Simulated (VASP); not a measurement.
# GW-BSE spectrum of SnS2 (Berndtite-2T), part 4 of 4

What does the electron-hole attraction do to the spectrum of SnS2 (Berndtite-2T)? The cell is of the CdI2 type, one of the forms listed for this formula. The start is a cell from a database of measured crystal structures.

VASP 6.6.1, plane waves and PAW; the level of theory is named at each step.

So far, quasiparticle gap on the mesh (eV): step 5 (G0W0) 2.18.

The database entry behind the starting cell differs from later determinations by our own check (c about 0.5 % short), so it need not match the best structure at ambient conditions.

## Step 7: Without the electron-hole attraction

This step: BSE on G0W0 on LDA, without the electron-hole attraction; plane waves and PAW (Sn_d_GW, S_GW) (VASP 6.6.1).

LADDER = .FALSE. removes the attraction and keeps the local fields, which shows what the attraction does.

File INCAR:

```
SYSTEM = SnS2
PREC = Accurate
ENCUT = 300
ISMEAR = 0
SIGMA = 0.01
LREAL = .FALSE.
GGA = CA
NBANDS = 160
ALGO = BSE
NBANDSO = 5
NBANDSV = 4
OMEGAMAX = 25
NEDOS = 1000
CSHIFT = 0.1
PRECFOCK = Fast
LWAVE = .FALSE.
LCHARG = .FALSE.
ENCUTGW = 100
ANTIRES = 0
LADDER = .FALSE.
```

File POSCAR:

```
SnS2
1.0
    3.6390000000      0.0000000000      0.0000000000
   -1.8195000000      3.1514664444      0.0000000000
    0.0000000000      0.0000000000      5.8680000000
Sn S
1 2
Direct
    0.0000000000      0.0000000000      0.0000000000
    0.6666666667      0.3333333333      0.7495504682
    0.3333333333      0.6666666667      0.2504495318
```

File KPOINTS:

```
Automatic mesh
0
Gamma
6 6 4
0 0 0
```

Potentials, in the order of the species: Sn_d_GW and S_GW (LDA family, release 64).

Started as:

```console
mpirun -np 8 vasp_std
```

The program printed:

```text
[banner, memory and clock lines left out]
 LDA part: xc-table for (Slater(with rela. corr.)+CA(PZ))
 , standard interpolation
 found WAVECAR, reading the header
 POSCAR, INCAR and KPOINTS ok, starting setup
 FFT: planning ... GRIDC
 FFT: planning ... GRID_SOFT
 FFT: planning ... GRID
 reading WAVECAR
 the WAVECAR file was read successfully
 initial charge from wavefunction
 available memory per node:     33.28 GB, setting MAXMEM to     34081

 Doing            0  frequencies on each core in blocks of            0
 parallelization over k-points
 Using distributed matrix
 Using distributed eigensolver
 allocating two-electron 4 orbital integral table    5    4    5    4
 BSE setting up matrix
 available memory per node:     33.20 GB, setting MAXMEM to     33996
 Calculate matrix elements of the BSE Hamiltonian:
 Workload is divided into blocks of two-electron 4 orbital integrals computed in
  parallel.
 Each block/integral has dimensions  of (   5,   4,   5,   4) orbitals
 Total number of blocks/integrals:                10440
 Number of spins:                                     1
 Number of kpoints:                                 144
 Spin channel:                                        1
  Number of blocks of unoccupied bands:               1
  Number of blocks of occupied bands:                 1
 Number of rows/columns of blocks:                  144

                                                        Time (sec)
               Integrals                 Ranks       Real         CPU
  [         1 -       1152/     10440]     8         0.44        0.00
  [      1153 -       2304/     10440]     8         0.89        0.00
  [      2305 -       3456/     10440]     8         1.33        0.00
  [      3457 -       4608/     10440]     8         1.78        0.00
  [      4609 -       5760/     10440]     8         2.25        0.00
  [      5761 -       6912/     10440]     8         2.71        0.00
  [      6913 -       8064/     10440]     8         3.16        0.00
  [      8065 -       9216/     10440]     8         3.62        0.00
  [      9217 -      10368/     10440]     8         4.08        0.00
  [     10369 -      10440/     10440]     8         4.14        0.00

[... 7 parts as in an earlier step ...]
```

Elapsed: 7.6 s, on 8 MPI ranks of Intel Xeon 6975P-C (Granite Rapids), shared host; peak memory 2 GiB; 56 s of CPU time.

Parts of OUTCAR (step 7):

```text
   NELECT =      26.0000    total number of electrons

 E-fermi :   4.4849

[... 8 parts as in an earlier step ...]

[... 2 further parts left out ...]
```

This step gave:

* lowest excitation: 2.639 eV

The imaginary dielectric function has structure finer than the step of the table below, so its rows give means over 1 eV, whole bins alone (the curve runs from 0 to 25 eV). Peaks (eV: height): xx 3.3: 6.91, 4.8: 16.1, 5.4: 16.9, 5.8: 15.6, 8.5: 12.9; zz 13.3: 68.7.

From 5 filled and 4 empty bands alone, without any pair above OMEGAMAX = 25 eV, so strength is missing wherever others contribute; lines are broadened by CSHIFT, which also makes the tail under the first line. Table of imaginary dielectric function by photon energy; means over each step:

```tsv
photon energy (eV)	xx	zz
1	0.0588	0.0470
2	0.265	0.275
3	2.98	4.17
4	4.61	3.58
5	13.7	1.31
6	10.9	2.03
7	7.90	4.78
8	9.41	3.50
9	4.71	2.70
10	2.49	1.78
11	0.972	2.54
12	0.241	2.14
13	0.0677	19.3
14	0.0381	2.16
15	0.0266	0.274
16	0.0198	0.112
17	0.0153	0.0616
18	0.0121	0.0394
19	0.00984	0.0274
20	0.00811	0.0202
21	0.00679	0.0155
22	0.00575	0.0123
23	0.00492	0.00991
24	0.00424	0.00819
```

The lowest excitation lies at 2.639 eV, +325 meV against the Tamm-Dancoff singlet. Peak heights aren't converged with the mesh, least of all at the onset.

## Step 8: Independent quasiparticles

This step: BSE on G0W0 on LDA, independent quasiparticles; plane waves and PAW (Sn_d_GW, S_GW) (VASP 6.6.1).

With LADDER and LHARTREE off the pairs don't interact at all, so the lowest line must equal the direct gap.

Edit INCAR of step 7 so:

```diff
@@ -20 +20,2 @@
 LADDER = .FALSE.
+LHARTREE = .FALSE.
```

POSCAR is that of step 7.

KPOINTS is that of step 7.

Started as:

```console
mpirun -np 8 vasp_std
```

The program printed:

```text
[banner, memory and clock lines left out]
 LDA part: xc-table for (Slater(with rela. corr.)+CA(PZ))
 , standard interpolation
 found WAVECAR, reading the header
 POSCAR, INCAR and KPOINTS ok, starting setup
 FFT: planning ... GRIDC
 FFT: planning ... GRID_SOFT
 FFT: planning ... GRID
 reading WAVECAR
 the WAVECAR file was read successfully
 initial charge from wavefunction
 available memory per node:     33.20 GB, setting MAXMEM to     34000

 Doing            0  frequencies on each core in blocks of            0
 parallelization over k-points
 Using distributed matrix
 Using distributed eigensolver
 allocating two-electron 4 orbital integral table    5    4    5    4
 BSE setting up matrix
 available memory per node:     33.07 GB, setting MAXMEM to     33862
 Calculate matrix elements of the BSE Hamiltonian:
 Workload is divided into blocks of two-electron 4 orbital integrals computed in
  parallel.
 Each block/integral has dimensions  of (   5,   4,   5,   4) orbitals
 Total number of blocks/integrals:                10440
 Number of spins:                                     1
 Number of kpoints:                                 144
 Spin channel:                                        1
  Number of blocks of unoccupied bands:               1
  Number of blocks of occupied bands:                 1
 Number of rows/columns of blocks:                  144

                                                        Time (sec)
               Integrals                 Ranks       Real         CPU
  [         1 -       1152/     10440]     8         0.04        0.00
  [      1153 -       2304/     10440]     8         0.09        0.00
  [      2305 -       3456/     10440]     8         0.13        0.00
  [      3457 -       4608/     10440]     8         0.17        0.00
  [      4609 -       5760/     10440]     8         0.21        0.00
  [      5761 -       6912/     10440]     8         0.26        0.00
  [      6913 -       8064/     10440]     8         0.30        0.00
  [      8065 -       9216/     10440]     8         0.34        0.00
  [      9217 -      10368/     10440]     8         0.38        0.00
  [     10369 -      10440/     10440]     8         0.39        0.00

[... 7 parts as in an earlier step ...]
```

Run time: 3.8 s. Hardware: 8 MPI ranks; peak memory 2 GiB.

OUTCAR, selected parts (step 8):

```text
   NELECT =      26.0000    total number of electrons

 E-fermi :   4.4849

[... 8 parts as in an earlier step ...]

[... 2 further parts left out ...]
```

The imaginary dielectric function has structure finer than the step of the table below, so its rows give means over 0.5 eV, whole bins alone (the curve runs from 0 to 25 eV). Peaks (eV: height): xx 3.30: 7.56, 4.68: 22.9, 5.26: 18.3, 5.68: 16.6; zz 3.00: 6.92, 3.38: 7.55, 3.80: 8.22, 6.51: 20.9.

From 5 filled and 4 empty bands alone, without any pair above OMEGAMAX = 25 eV, so strength is missing wherever others contribute; lines are broadened by CSHIFT, which also makes the tail under the first line. Table of imaginary dielectric function by photon energy; means over each step:

```tsv
photon energy (eV)	xx	zz
0.5	0.0291	0.0280
1.0	0.0640	0.0635
1.5	0.116	0.123
2.0	0.227	0.275
2.5	1.14	1.95
3.0	2.39	4.87
3.5	5.21	5.72
4.0	5.72	5.23
4.5	12.1	4.17
5.0	16.2	3.88
5.5	16.4	6.64
6.0	11.8	7.89
6.5	10.5	16.4
7.0	8.89	13.5
7.5	7.69	10.7
8.0	6.68	8.55
8.5	3.76	3.98
9.0	2.19	2.04
9.5	2.21	1.61
10.0	1.36	2.22
10.5	0.708	0.621
11.0	0.570	0.269
11.5	0.310	0.162
12.0	0.130	0.135
12.5	0.0839	0.0607
13.0	0.0468	0.0434
13.5	0.0367	0.0349
14.0	0.0303	0.0289
14.5	0.0256	0.0244
15.0	0.0220	0.0209
15.5	0.0191	0.0182
16.0	0.0167	0.0159
16.5	0.0148	0.0140
17.0	0.0131	0.0124
17.5	0.0117	0.0111
18.0	0.0105	0.00994
18.5	0.00952	0.00897
19.0	0.00866	0.00813
19.5	0.00786	0.00737
20.0	0.00718	0.00673
20.5	0.00659	0.00616
21.0	0.00605	0.00565
21.5	0.00557	0.00521
22.0	0.00516	0.00481
22.5	0.00476	0.00444
23.0	0.00443	0.00412
23.5	0.00411	0.00382
24.0	0.00382	0.00356
24.5	0.00356	0.00332
```

The lowest excitation lies at 2.639 eV, +325 meV against the Tamm-Dancoff singlet. Peak heights aren't converged with the mesh, least of all at the onset.

## Step 9: Triplet excitons

This step: BSE on G0W0 on LDA, triplet excitons; plane waves and PAW (Sn_d_GW, S_GW) (VASP 6.6.1).

Without the local-field term (LHARTREE = .FALSE.), which is the exchange between electron and hole, the same equation gives the triplet excitons, which light can't excite.

Edit INCAR of step 8 so:

```diff
@@ -19,3 +19,2 @@
 ANTIRES = 0
-LADDER = .FALSE.
 LHARTREE = .FALSE.
```

POSCAR is that of step 8.

KPOINTS is that of step 8.

Started as:

```console
mpirun -np 8 vasp_std
```

The program printed:

```text
[banner, memory and clock lines left out]
 LDA part: xc-table for (Slater(with rela. corr.)+CA(PZ))
 , standard interpolation
 found WAVECAR, reading the header
 POSCAR, INCAR and KPOINTS ok, starting setup
 FFT: planning ... GRIDC
 FFT: planning ... GRID_SOFT
 FFT: planning ... GRID
 reading WAVECAR
 the WAVECAR file was read successfully
 initial charge from wavefunction
 available memory per node:     33.01 GB, setting MAXMEM to     33805

 Doing            0  frequencies on each core in blocks of            0
 Found all WFULLXXXX.tmp files
 reading now WFULL0001.tmp
 reading now WFULL0002.tmp
 reading now WFULL0003.tmp
 reading now WFULL0004.tmp
 reading now WFULL0005.tmp
 reading now WFULL0006.tmp
 reading now WFULL0007.tmp
 reading now WFULL0008.tmp
 reading now WFULL0009.tmp
 reading now WFULL0010.tmp
 reading now WFULL0011.tmp
 reading now WFULL0012.tmp
 reading now WFULL0013.tmp
 reading now WFULL0014.tmp
 reading now WFULL0015.tmp
 reading now WFULL0016.tmp
 reading now WFULL0017.tmp
 reading now WFULL0018.tmp
 reading now WFULL0019.tmp
 reading now WFULL0020.tmp
 reading now WFULL0021.tmp
 reading now WFULL0022.tmp
 reading now WFULL0023.tmp
 reading now WFULL0024.tmp
 parallelization over k-points
 Using distributed matrix
 Using distributed eigensolver
 allocating two-electron 4 orbital integral table    5    4    5    4
 BSE setting up matrix
 available memory per node:     32.86 GB, setting MAXMEM to     33652
 Calculate matrix elements of the BSE Hamiltonian:
 Workload is divided into blocks of two-electron 4 orbital integrals computed in
  parallel.
 Each block/integral has dimensions  of (   5,   4,   5,   4) orbitals
 Total number of blocks/integrals:                10440
 Number of spins:                                     1
 Number of kpoints:                                 144
 Spin channel:                                        1
  Number of blocks of unoccupied bands:               1
  Number of blocks of occupied bands:                 1
 Number of rows/columns of blocks:                  144

                                                        Time (sec)
               Integrals                 Ranks       Real         CPU
  [         1 -       1152/     10440]     8         0.45        0.00
  [      1153 -       2304/     10440]     8         0.90        0.00
  [      2305 -       3456/     10440]     8         1.34        0.00
  [      3457 -       4608/     10440]     8         1.79        0.00
  [      4609 -       5760/     10440]     8         2.23        0.00
  [      5761 -       6912/     10440]     8         2.68        0.00
  [      6913 -       8064/     10440]     8         3.12        0.00
  [      8065 -       9216/     10440]     8         3.57        0.00
  [      9217 -      10368/     10440]     8         4.02        0.00
  [     10369 -      10440/     10440]     8         4.07        0.00

[... 7 parts as in an earlier step ...]
```

It took 7.2 s on 8 MPI ranks; peak memory 2.3 GiB.

From OUTCAR (step 9):

```text
   NELECT =      26.0000    total number of electrons

 E-fermi :   4.4849

[... 8 parts as in an earlier step ...]

[... 2 further parts left out ...]
```

Numbers from this step:

| Property | Result |
| --- | --- |
| lowest excitation | 2.288 eV |

The lowest excitation lies at 2.288 eV, -26 meV against the Tamm-Dancoff singlet.

## Step 10: Summary

This step: BSE on G0W0 on LDA; plane waves and PAW (VASP 6.6.1).

No new run; the numbers come from the runs before.

Cost is wall time times ranks on a shared host, for this step alone, without the steps before it. Excitations by level:

```tsv
level	first excitation (eV)	cost (core minutes)
BSE, Tamm-Dancoff	2.313	1.44
without the electron-hole attraction	2.639	1.01
independent quasiparticles	2.639	0.51
triplet excitons	2.288	0.96
```

## Step 11: Results

| Quantity | Value |
| --- | --- |
| BSE, Tamm-Dancoff | lowest vertical excitation 2.313 eV; direct gap 2.639 eV |
| without the electron-hole attraction | lowest vertical excitation 2.639 eV; direct gap 2.639 eV |
| independent quasiparticles | lowest vertical excitation 2.639 eV; direct gap 2.639 eV |
| triplet excitons | lowest vertical excitation 2.288 eV, dark by spin; direct gap 2.639 eV |

**Reading.** The Bethe-Salpeter equation puts the lowest vertical singlet excitation at 2.313 eV, 0.33 eV below the direct gap of 2.639 eV; the states within 10 meV of it carry 0 % of the strength of the strongest such group among the lowest 40 states. The attraction moves the centre of weight of eps2 xx over the computed range by -1.08 eV against the run without the attraction, a shift that holds the same mesh error. The lowest triplet lies 26 meV below the lowest singlet. The binding energy was not obtained: in a well-screened crystal the exciton spreads over many cells, and on this mesh its distance from the gap is set by the mesh and is far too large. On such a mesh the heights of single peaks aren't converged either. Bands, response cutoff and mesh of the GW step weren't tested in this session. Only vertical pairs enter; the least gap on the mesh is indirect, 2.183 eV, and its phonon-assisted absorption is absent. Only the bands set by NBANDSO and NBANDSV form pairs, and any pair above OMEGAMAX = 25 eV is dropped, so the spectrum is that of this window; the window can cut degenerate bands, and the ratio of directions in the curves is that of the window, not of the crystal. Spin-orbit coupling is left out; with Sn in the cell it can split or shift band edges, by an amount that depends on which atoms form them and isn't tested here. Not tabulated here, as repeats of values shown or as unfit to read for their mesh, reference level or band range: gaps (relaxation); eps2 curves (empty bands); eps1 curves and static values (BSE, empty bands, independent quasiparticles, without the electron-hole attraction); exciton binding energies (BSE, triplet excitons); line lists of runs without attraction (independent quasiparticles, without the electron-hole attraction).

[Lines on the potential files, build, host, timing and source positions are cut from VASP's logs without a mark.]

[Logs are printed without paths, hosts, clocks, repeated set-up lines and the standing remarks that a program may print on its own settings, such as how far it seeks lower states.]

[Hosts, paths, dates, database ids (printed as entryN), source tags and the programs' standing remarks are cut or masked in the printed files.]

[Pressures printed for these runs are not shown converged in the cutoff: they can be off by several GPa and have the wrong sign.]

[In band tables of VASP the shares of atoms and orbitals are scaled to a sum of 1 inside the atoms' spheres.]
